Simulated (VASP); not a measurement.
# TiSeS (P3m1) in VASP: settings compared, part 2 of 2

VASP 6.6.1.

## Step 3: Single point, r2SCAN

Input file POSCAR:

```
TiSeS
1.0
    3.4882700000      0.0000000000      0.0000000000
   -1.7441300000      3.0209300000      0.0000000000
    0.0000000000      0.0000000000      6.1818900000
Ti Se S
1 1 1
Direct
    0.3333333333      0.6666666667      0.9859800000
    0.6666666667      0.3333333333      0.2432100000
    0.0000000000      0.0000000000      0.7708100000
```

Input file INCAR.step1:

```
SYSTEM = TiSeS
PREC     = Accurate       ! precision mode
ENCUT    = 550            ! plane-wave cutoff, eV
ISMEAR   = -1             ! smearing method
SIGMA    = 0.1            ! smearing width, eV
LREAL    = .FALSE.        ! projectors in reciprocal space
LASPH    = .TRUE.         ! aspherical terms in the spheres
NELM     = 120            ! most SCF steps
NBANDS   = 19             ! bands
GGA      = PE             ! functional
ALGO     = Normal         ! electronic algorithm
EDIFF    = 1E-5           ! SCF threshold, eV
LWAVE    = .TRUE.         ! write WAVECAR
LCHARG   = .FALSE.        ! write CHGCAR
GGA_COMPAT= .FALSE.
```

Input file INCAR.step2:

```
SYSTEM = TiSeS
PREC     = Accurate       ! precision mode
ENCUT    = 550            ! plane-wave cutoff, eV
EDIFF    = 1E-6           ! SCF threshold, eV
ISMEAR   = -1             ! smearing method
SIGMA    = 0.1            ! smearing width, eV
LREAL    = .FALSE.        ! projectors in reciprocal space
LASPH    = .TRUE.         ! aspherical terms in the spheres
NELM     = 120            ! most SCF steps
ALGO     = Normal         ! electronic algorithm
ISIF     = 2              ! what is computed and relaxed
LWAVE    = .FALSE.        ! write WAVECAR
LCHARG   = .FALSE.        ! write CHGCAR
METAGGA  = R2SCAN         ! meta-GGA
LMIXTAU  = .TRUE.       
NBANDS   = 19             ! bands
ISTART   = 1            
GGA_COMPAT= .FALSE.
```

Input file KPOINTS:

```
regular mesh
0
G
  3 3 1
  0 0 0
```

Potentials or basis: VASP PAW PBE potentials, release 64 (Ti_sv, Se, S).

Launch:

```console
$ cat potpaw_PBE.64/Ti_sv/POTCAR potpaw_PBE.64/Se/POTCAR potpaw_PBE.64/S/POTCAR > POTCAR
$ cp INCAR.step1 INCAR
$ mpirun -np 1 vasp_std > vasp.out
$ cp INCAR.step2 INCAR
$ mpirun -np 1 vasp_std > vasp.out
```

OUTCAR:

```text
SYSTEM = TiSeS
   PREC = Accurate
   ENCUT = 550
   EDIFF = 1E-6
   ISMEAR = -1
   LREAL = .FALSE.
   LASPH = .TRUE.
   NELM = 120
   ISIF = 2
   METAGGA = R2SCAN
   ISTART = 1

 ion  position               nearest neighbor table
   1  0.333  0.667  0.986-   3 2.41   3 2.41   3 2.41   2 2.57   2 2.57   2 2.57
   2  0.667  0.333  0.243-   1 2.57   1 2.57   1 2.57
   3  0.000  0.000  0.771-   1 2.41   1 2.41   1 2.41

  LATTYP: Found a hexagonal cell.
 ALAT       =     3.4882700000
 C/A-ratio  =     1.7721936662

  Lattice vectors:

 A1 = (   3.4882700000,   0.0000000000,   0.0000000000)
 A2 = (  -1.7441300000,   3.0209300000,   0.0000000000)
 A3 = (   0.0000000000,   0.0000000000,   6.1818900000)

Analysis of symmetry for initial positions (statically):
=====================================================================
 Subroutine PRICEL returns:
 Original cell was already a primitive cell.

 Routine SETGRP: Setting up the symmetry group for a
 hexagonal supercell.
[... 142 lines left out ...]
  ---------------------------------------------------
  free energy    TOTEN  =       -39.31116154 eV

  energy without entropy =      -39.22031740  energy(sigma->0) =      -39.26573947

 E-fermi :   4.5921     XC(G=0): -10.1643

 val. band max:        4.5708536283   @ k =   0.0000   0.0000   0.0000
 cond. band min:       4.7759377100   @ k =   0.3333  -0.0000   0.0000
 fundamental gap:      0.2050840818
 Fermi energy:         4.5920610417

 k-point     1 :       0.0000    0.0000    0.0000
  band No.  band energies     occupation
      1     -55.7629      2.00000
      2     -30.9948      2.00000
      3     -30.8923      2.00000
      4     -30.8922      2.00000
      5     -10.0537      2.00000
      6      -8.6589      2.00000
[... 43 lines left out ...]
      6      -8.1654      2.00000
[... 11 lines left out ...]
     18      11.0278      0.00000
     19      13.9312      0.00000

------------------------ aborting loop because EDIFF is reached ----------------------------------------

  FORCE on cell =-STRESS in cart. coord.  units (eV):
  Direction    XX          YY          ZZ          XY          YZ          ZX
  --------------------------------------------------------------------------------------
  -------------------------------------------------------------------------------------
  Total        0.8997873      0.8997871     -0.8834546      0.0000015      0.0000000      0.0000000
  in kB       22.1298476     22.1298412    -21.7281525      0.0000366      0.0000000      0.0000000
  external PRESSURE =       7.5105121 kB  Pullay stress =       0.0000000 kB

 VOLUME and BASIS-vectors are now :
 -----------------------------------------------------------------------------
  energy-cutoff  :      550.00
  volume of cell :       65.14
      direct lattice vectors                 reciprocal lattice vectors
     3.488270000  0.000000000  0.000000000     0.286675057  0.165511471  0.000000000
    -1.744130000  3.020930000  0.000000000     0.000000000  0.331023890  0.000000000
     0.000000000  0.000000000  6.181890000     0.000000000  0.000000000  0.161762827

 POSITION                                       TOTAL-FORCE (eV/Angst)
 -----------------------------------------------------------------------------------
      0.00000      2.01395      6.09522        -0.000000      0.000000     -0.208086
      1.74414      1.00698      1.50350         0.000000     -0.000000      0.183641
      0.00000      0.00000      4.76506        -0.000000      0.000000      0.024445
 -----------------------------------------------------------------------------------
    total drift:                               -0.000005     -0.000001     -0.000608

  FREE ENERGIE OF THE ION-ELECTRON SYSTEM (eV)
  ---------------------------------------------------
  free  energy   TOTEN  =       -39.3111615356 eV

  energy  without entropy=      -39.2203174011  energy(sigma->0) =      -39.26573947
```

Wall time 81 s (1 thread of Intel Xeon 8259CL, shared host); peak memory 0.2 GiB.

What came out:

```
Free energy            : -39.3112 eV
Pressure               : 0.8 GPa
Largest force          : 0.208 eV/Å
Band gap on the k mesh : 0.20 eV, indirect (least direct gap 0.35 eV)
```

Forces in eV/Å, atoms in the order of the input:
```
Ti   0.000  0.000 -0.208
Se   0.000  0.000  0.184
S    0.000  0.000  0.024
```

Stress tensor (GPa, compression positive):
```
 2.21  0.00  0.00
 0.00  2.21  0.00
 0.00  0.00 -2.17
```

Caveat: the k points lie up to 1.02 Å⁻¹ apart; the PAW data sets were made with another functional, which shifts forces and pressure a little. A k mesh can miss the band edges.

## Step 4: Single point, B3LYP

POSCAR is that of step 3.

Input file INCAR.step1:

```
SYSTEM = TiSeS
ALGO = Normal ; EDIFF = 1E-5
ENCUT = 400 ; GGA = PE
GGA_COMPAT = .FALSE. ; ISIF = 2
ISMEAR = -1 ; LASPH = .TRUE.
LREAL = .FALSE. ; LWAVE = .TRUE.
NBANDS = 19 ; NELM = 120
PREC = Accurate ; SIGMA = 0.1
```

Input file INCAR.step2:

```
SYSTEM = TiSeS
AEXX = 0.2 ; AGGAC = 0.81
AGGAX = 0.72 ; ALDAC = 0.19
ALGO = Normal ; EDIFF = 1E-6
ENCUT = 400 ; GGA = B3
GGA_COMPAT = .FALSE. ; ISIF = 2
ISMEAR = -1 ; ISTART = 1
LASPH = .TRUE. ; LCHARG = .TRUE.
LELF = .TRUE. ; LHFCALC = .TRUE.
LREAL = .FALSE. ; LVHAR = .TRUE.
LWAVE = .FALSE. ; NBANDS = 19
NELM = 120 ; PREC = Accurate
PRECFOCK = Normal ; SIGMA = 0.1
```

Input file KPOINTS:

```
k-points
0
G
  3 3 1
  0 0 0
```

Launch:

```console
$ cat potpaw_PBE.64/Ti_sv/POTCAR potpaw_PBE.64/Se/POTCAR potpaw_PBE.64/S/POTCAR > POTCAR
$ cp INCAR.step1 INCAR
$ mpirun -np 1 vasp_std > vasp.out
$ cp INCAR.step2 INCAR
$ mpirun -np 1 vasp_std > vasp.out
```

It took 2.3 min on 1 thread of Intel Xeon 8259CL, shared host; peak memory 0.16 GiB.

Results (log left out):

* Free energy: -22.3674 eV
* Pressure: 3.3 GPa
* Largest force: 0.051 eV/Å
* Band gap on the k mesh: 1.14 eV, indirect (least direct gap 1.26 eV)

Forces on the atoms (eV/Å):
```
Ti   0.000  0.000  0.015
Se   0.000  0.000 -0.051
S    0.000  0.000  0.036
```

Stress tensor (GPa, compression positive):
```
 5.84  0.00  0.00
 0.00  5.84  0.00
 0.00  0.00 -1.87
```

Levels at points of the mesh, in eV from the valence-band top:
| k point | band 9 | band 10 | band 11 | band 12 | band 13 | band 14 | band 15 | band 16 |
| --- | --- | --- | --- | --- | --- | --- | --- | --- |
| (0.00, 0.00, 0.00) | -3.54 | -0.78 | 0.00 | 0.00 | 1.26 | 1.26 | 1.89 | 4.32 |

Caveat: the k points lie up to 1.02 Å⁻¹ apart; the PAW data sets were made with another functional, which shifts forces and pressure a little; this functional lacks dispersion, which binds the layers, so the pressure and a relaxed spacing across them are unreliable. A k mesh can miss the band edges.

## Step 5: Overview

```tsv
level	cutoff (eV)	grid for exact exchange (PRECFOCK)	gap on the mesh (eV)	pressure (GPa)	largest force (eV/Å)
PBEsol	500	-	-	-2.5	0.47
r2SCAN	550	-	0.20	0.8	0.21
B3LYP	400	Normal	1.14	3.3	0.05
```

Alike in all rows: task single point; potentials or basis VASP PAW PBE potentials, release 64 (Ti_sv, Se, S); no spin polarisation; cell as given; k mesh 3 × 3 × 1; smearing fermi-dirac 0.1 eV.

Caveats: all runs use coarse meshes; the PAW data sets were made with another functional, which shifts forces and pressure a little; this functional lacks dispersion, which binds the layers, so the pressure and a relaxed spacing across them are unreliable (some runs).

Total energies depend on the potentials used, so only differences within one code and one set of settings carry meaning.
